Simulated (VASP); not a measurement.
# ScIr (P4mm) in VASP: single point with PBEsol

Aim: the single point of ScIr with PBEsol.

Everything below comes from runs of VASP 6.6.1. Logs are shortened: lines on timing, memory, paths and dates and some standing lists are left out, and cuts for length are marked.

## 1. The cell of the first run

It takes space group P4mm (No. 99, tetragonal). The conventional cell has a = 3.206 Å, b = 3.206 Å, c = 3.206 Å, α = 90.00°, β = 90.00°, γ = 90.00°. Sc (site symmetry 4mm) has 8 Ir at 2.74 to 2.81 Å and 6 Sc at 3.21 Å within 3.6 Å. Ir (site symmetry 4mm) has 8 Sc at 2.74 to 2.81 Å and 6 Ir at 3.21 Å within 3.6 Å.

## 2. Single point, PBEsol (all Ir atoms moved +0.062 Å, as atom 2 along Cartesian [1 0 0])

INCAR

```
PREC     = Accurate       # precision mode
ENCUT    = 520            # plane-wave cutoff, eV
EDIFF    = 1E-7           # SCF threshold, eV
ISMEAR   = 0              # smearing method
SIGMA    = 0.15           # smearing width, eV
LREAL    = False          # projectors in reciprocal space
LASPH    = True           # aspherical terms in the spheres
NELM     = 80             # most SCF steps
ALGO     = Fast           # electronic algorithm
ISIF     = 2              # what is computed and relaxed
LWAVE    = False          # write WAVECAR
LCHARG   = False          # write CHGCAR
GGA      = PS             # functional
NBANDS   = 17             # bands
```

KPOINTS

```
regular mesh
0
Gamma
  14 14 14
```

POSCAR

```
ScIr
1.0
    3.2060000000      0.0000000000      0.0000000000
    0.0000000000      3.2060000000      0.0000000000
    0.0000000000      0.0000000000      3.2060000000
Sc Ir
1 1
Direct
    0.5000000000      0.5000000000      0.5000000000
    0.0194946974      0.0000000000      0.0000000000
```

Potentials or basis: VASP PAW PBE potentials, release 64 (Sc_sv, Ir).

Started as:

```
> cat potpaw_PBE.64/Sc_sv/POTCAR potpaw_PBE.64/Ir/POTCAR > POTCAR
> mpirun -np 1 vasp_std > vasp.out
```

OUTCAR:

```text
PREC = Accurate
   ENCUT = 520
   EDIFF = 1E-7
   ISMEAR = 0
   LREAL = False
   LASPH = True
   NELM = 80
   ISIF = 2
   GGA = PS

 ion  position               nearest neighbor table
   1  0.500  0.500  0.500-   2 2.74   2 2.74   2 2.74   2 2.74   2 2.81   2 2.81   2 2.81   2 2.81

   2  0.019  0.000  0.000-   1 2.74   1 2.74   1 2.74   1 2.74   1 2.81   1 2.81   1 2.81   1 2.81

  LATTYP: Found a simple cubic cell.
 ALAT       =     3.2060000000

  Lattice vectors:

 A1 = (   3.2060000000,   0.0000000000,   0.0000000000)
 A2 = (   0.0000000000,   3.2060000000,   0.0000000000)
 A3 = (   0.0000000000,   0.0000000000,   3.2060000000)

Analysis of symmetry for initial positions (statically):
=====================================================================
 Subroutine PRICEL returns:
 Original cell was already a primitive cell.

 Routine SETGRP: Setting up the symmetry group for a
 simple cubic supercell.

 Subroutine GETGRP returns: Found  8 space group operations
 (whereof  8 operations were pure point group operations)
 out of a pool of 48 trial point group operations.

The static configuration has the point symmetry C_4v.

Analysis of symmetry for dynamics (positions and initial velocities):
=====================================================================
 Subroutine PRICEL returns:
 Original cell was already a primitive cell.

 Routine SETGRP: Setting up the symmetry group for a
 simple cubic supercell.

 Subroutine GETGRP returns: Found  8 space group operations
 (whereof  8 operations were pure point group operations)
 out of a pool of 48 trial point group operations.

The dynamic configuration has the point symmetry C_4v.

 Subroutine INISYM returns: Found  8 space group operations
 (whereof  8 operations are pure point group operations),
 and found     1 'primitive' translations

----------------------------------------------------------------------------------------

                                     Primitive cell

  volume of cell :      32.9527

  direct lattice vectors                    reciprocal lattice vectors
     3.206000000  0.000000000  0.000000000     0.311915159  0.000000000  0.000000000
     0.000000000  3.206000000  0.000000000     0.000000000  0.311915159  0.000000000
     0.000000000  0.000000000  3.206000000     0.000000000  0.000000000  0.311915159

  length of vectors
     3.206000000  3.206000000  3.206000000     0.311915159  0.311915159  0.311915159

  position of ions in fractional coordinates (direct lattice)
     0.500000000  0.500000000  0.500000000
     0.019494697  0.000000000  0.000000000

  ion indices of the primitive-cell ions
   primitive index   ion index
                 1           1
                 2           2

----------------------------------------------------------------------------------------

 KPOINTS: regular mesh

Automatic generation of k-mesh.
 Grid dimensions read from file:
 generate k-points for:   14   14   14

 Generating k-lattice:

  Cartesian coordinates                     Fractional coordinates (reciprocal lattice)
     0.022279654  0.000000000  0.000000000     0.071428571  0.000000000  0.000000000
     0.000000000  0.022279654  0.000000000     0.000000000  0.071428571  0.000000000
     0.000000000  0.000000000  0.022279654     0.000000000  0.000000000  0.071428571

  Length of vectors
     0.022279654  0.022279654  0.022279654

  Shift w.r.t. Gamma in fractional coordinates (k-lattice)
     0.000000000  0.000000000  0.000000000

 Subroutine IBZKPT returns following result:
 ===========================================

 Found    288 irreducible k-points:

 Following reciprocal coordinates:
            Coordinates               Weight
  0.000000  0.000000  0.000000      1.000000
  0.071429  0.000000  0.000000      2.000000
  0.000000  0.071429  0.000000      4.000000
  0.142857  0.000000  0.000000      2.000000
  0.000000  0.142857  0.000000      4.000000
  0.214286  0.000000  0.000000      2.000000
[... 16 lines left out ...]
  0.071429  0.000000  0.214286      8.000000
  0.285714  0.071429  0.000000      8.000000
 [... further k-points ...]
   k-points           NKPTS =    288   k-points in BZ     NKDIM =    288   number of bands    NBANDS=     17
   number of dos      NEDOS =    301   number of ions     NIONS =      2
   total plane-waves  NPLWV =  13824
   dimension x,y,z NGX =    24 NGY =   24 NGZ =   24
   dimension x,y,z NGXF=    48 NGYF=   48 NGZF=   48
   ions per type =               1   1
   NGX,Y,Z   is equivalent  to a cutoff of  12.45, 12.45, 12.45 a.u.
   NGXF,Y,Z  is equivalent  to a cutoff of  24.89, 24.89, 24.89 a.u.
 SYSTEM =  unknown system
   PREC   = accura    normal or accurate (medium, high low for compatibility)
   ISTART =      0    job   : 0-new  1-cont  2-samecut
   ICHARG =      2    charge: 1-file 2-atom 10-const
   ISPIN  =      1    spin polarized calculation?
   LNONCOLLINEAR =      F non collinear calculations
   LSORBIT =      F    spin-orbit coupling
   LASPH  =      T    aspherical Exc in radial PAW
   ENCUT  =  520.0 eV  38.22 Ry    6.18 a.u.   5.96  5.96  5.96*2*pi/ulx,y,z
   NELM   =     80;   NELMIN=  2; NELMDL= -5     # of ELM steps
   EDIFF  = 0.1E-06   stopping-criterion for ELM
   LREAL  =      F    real-space projection
   EDIFFG = 0.1E-05   stopping-criterion for IOM
   NSW    =      0    number of steps for IOM
   IBRION =     -1    ionic relax: 0-MD 1-quasi-New 2-CG
   NFREE  =      0    steps in history (QN), initial steepest desc. (CG)
   ISIF   =      2    stress and relaxation
   ISYM   =      2    0-nonsym 1-usesym 2-fastsym
   POTIM  = 0.5000    time-step for ionic-motion
   TEBEG  =    0.0;   TEEND  =   0.0 temperature during run
   PSTRESS=    0.0 pullay stress
   NELECT =      20.0000    total number of electrons
   NUPDOWN=      -1.0000    fix difference up-down
   EMIN   =  10.00;   EMAX   =-10.00  energy-range for DOS
   EFERMI =   0.00;   METHOD = LEGACY
   ISMEAR =     0;   SIGMA  =   0.15  broadening in eV -4-tet -1-fermi 0-gaus
   EFERMI_NEDOS =   21; number of points for ismear=-14 and -15
   IALGO  =     68    algorithm
   IMIX   =      4    mixing-type and parameters
     AMIX     =   0.40;   BMIX     =  1.00
     AMIX_MAG =   1.60;   BMIX_MAG =  1.00
  volume/ion in A,a.u.               =      16.48       111.19
  Fermi-wavevector in a.u.,A,eV,Ry     =   1.386079  2.619309 26.139716  1.921215
  Thomas-Fermi vector in A             =   2.510429
   LORBIT       =      0    0 simple, 1 ext, 2 COOP (PROOUT), +10 PAW based schemes
   GGA     = PS    functional components
   LHFCALC =     F    Hartree Fock is set to
   AEXX    =    0.0000 exact exchange contribution
   IVDW    =     0    specifies the selected vdW correction
   LEPSILON=     F    determine dielectric tensor
   LRPA    =     F    only Hartree local field effects (RPA)
 non-spin polarized calculation
 RMM-DIIS sequential band-by-band and
 Gauss-broadening in eV      SIGMA  =   0.15
  energy-cutoff  :      520.00
  volume of cell :       32.95
 maximum number of plane-waves:       912
 NGX is ok and might be reduce to    24
   NGX = 11   NGY = 11   NGZ = 11

 number of electron      20.0000008 magnetization

 Free energy of the ion-electron system (eV)
  ---------------------------------------------------
  ext. energy  EPLUGINS =         0.00000000
  ---------------------------------------------------
  free energy    TOTEN  =       -18.43734287 eV

  energy without entropy =      -18.42831593  energy(sigma->0) =      -18.43282940

 E-fermi :   7.1731     XC(G=0): -12.4824

 val. band max:        7.1720312686   @ k =   0.5000   0.4286   0.3571
 cond. band min:       7.1762349596   @ k =   0.0714   0.5000   0.3571
 fundamental gap:      0.0042036910
 Fermi energy:         7.1731257974

 k-point     1 :       0.0000    0.0000    0.0000
  band No.  band energies     occupation
      1     -41.7632      2.00000
      2     -20.3916      2.00000
      3     -20.3901      2.00000
      4     -20.3901      2.00000
      5      -0.8247      2.00000
      6       2.2126      2.00000
[... 9 lines left out ...]
     16      15.3858      0.00000
     17      15.3938      0.00000

 k-point     2 :       0.0714    0.0000    0.0000
  band No.  band energies     occupation
      1     -41.7617      2.00000
      2     -20.4076      2.00000
      3     -20.3895      2.00000
      4     -20.3895      2.00000
      5      -0.7224      2.00000
      6       2.2537      2.00000
[... 9 lines left out ...]
     16      15.0390      0.00000
     17      15.7570      0.00000

 k-point     3 :       0.0000    0.0714    0.0000
  band No.  band energies     occupation
      1     -41.7617      2.00000
      2     -20.4061      2.00000
      3     -20.3910      2.00000
      4     -20.3895      2.00000
      5      -0.7223      2.00000
      6       2.2627      2.00000
[... 9 lines left out ...]
     16      14.9928      0.00000
     17      15.7730      0.00000

 k-point     4 :       0.1429    0.0000    0.0000
  band No.  band energies     occupation
      1     -41.7573      2.00000
      2     -20.4521      2.00000
      3     -20.3878      2.00000
      4     -20.3878      2.00000
      5      -0.4238      2.00000
      6       2.3739      2.00000
[... 9 lines left out ...]
     16      14.1059      0.00000
     17      16.6705      0.00000
[... 343 lines left out ...]
      1     -41.7495      2.00000
      2     -20.5130      2.00000
      3     -20.4000      2.00000
      4     -20.3857      2.00000
      5       0.1330      2.00000
      6       2.6218      2.00000
[... 9 lines left out ...]
     16      13.2955      0.00000
     17      17.3899      0.00000

 k-point    23 :       0.0714    0.0000    0.2143
  band No.  band energies     occupation
      1     -41.7495      2.00000
      2     -20.5130      2.00000
      3     -20.4012      2.00000
      4     -20.3845      2.00000
      5       0.1330      2.00000
      6       2.6198      2.00000
[... 9 lines left out ...]
     16      13.2970      0.00000
     17      17.4049      0.00000

 k-point    24 :       0.2857    0.0714    0.0000
  band No.  band energies     occupation
      1     -41.7426      2.00000
      2     -20.5834      2.00000
      3     -20.3966      2.00000
      4     -20.3814      2.00000
      5       0.7068      2.00000
      6       2.8402      2.00000
[... 9 lines left out ...]
     16      12.4789      0.00000
     17      18.5933      0.00000

 [... further k-points ...]

------------------------ aborting loop because EDIFF is reached ----------------------------------------

  FORCE on cell =-STRESS in cart. coord.  units (eV):
  Direction    XX          YY          ZZ          XY          YZ          ZX
  --------------------------------------------------------------------------------------
  -------------------------------------------------------------------------------------
  Total       -0.4960190     -0.4480695     -0.4480695      0.0000000      0.0000000      0.0000000
  in kB      -24.1167236    -21.7853925    -21.7853925      0.0000000      0.0000000      0.0000000
  external PRESSURE =     -22.5625029 kB  Pullay stress =       0.0000000 kB

 VOLUME and BASIS-vectors are now :
 -----------------------------------------------------------------------------
  energy-cutoff  :      520.00
  volume of cell :       32.95
      direct lattice vectors                 reciprocal lattice vectors
     3.206000000  0.000000000  0.000000000     0.311915159  0.000000000  0.000000000
     0.000000000  3.206000000  0.000000000     0.000000000  0.311915159  0.000000000
     0.000000000  0.000000000  3.206000000     0.000000000  0.000000000  0.311915159

 POSITION                                       TOTAL-FORCE (eV/Angst)
 -----------------------------------------------------------------------------------
      1.60300      1.60300      1.60300         0.361303      0.000000     -0.000000
      0.06250      0.00000      0.00000        -0.361303     -0.000000      0.000000
 -----------------------------------------------------------------------------------
    total drift:                               -0.000424      0.000000     -0.000000

  FREE ENERGIE OF THE ION-ELECTRON SYSTEM (eV)
  ---------------------------------------------------
  free  energy   TOTEN  =       -18.4373428696 eV

  energy  without entropy=      -18.4283159330  energy(sigma->0) =      -18.43282940
```

It took 63 s on 1 thread of Intel Xeon 6975P-C (Granite Rapids), shared host; peak memory 0.28 GiB.

What came out:

* Free energy: -18.4373 eV
* Pressure: -2.3 GPa
* Largest force: 0.361 eV/Å
* Band gap on the k mesh: zero (bands 10 and 11 overlap by 0.54 eV)

Forces on the atoms (eV/Å):
```
Sc   0.361  0.000  0.000
Ir  -0.361  0.000  0.000
```

Stress tensor (GPa, compression positive):
```
-2.41  0.00  0.00
 0.00 -2.18  0.00
 0.00  0.00 -2.18
```

Caveat: the cell differs from its parent crystal (all Ir atoms moved +0.062 Å, as atom 2 along Cartesian [1 0 0]); the PAW data sets were made with another functional, which shifts forces and pressure a little; spin-orbit coupling is left out, which moves the levels of the heavy elements.
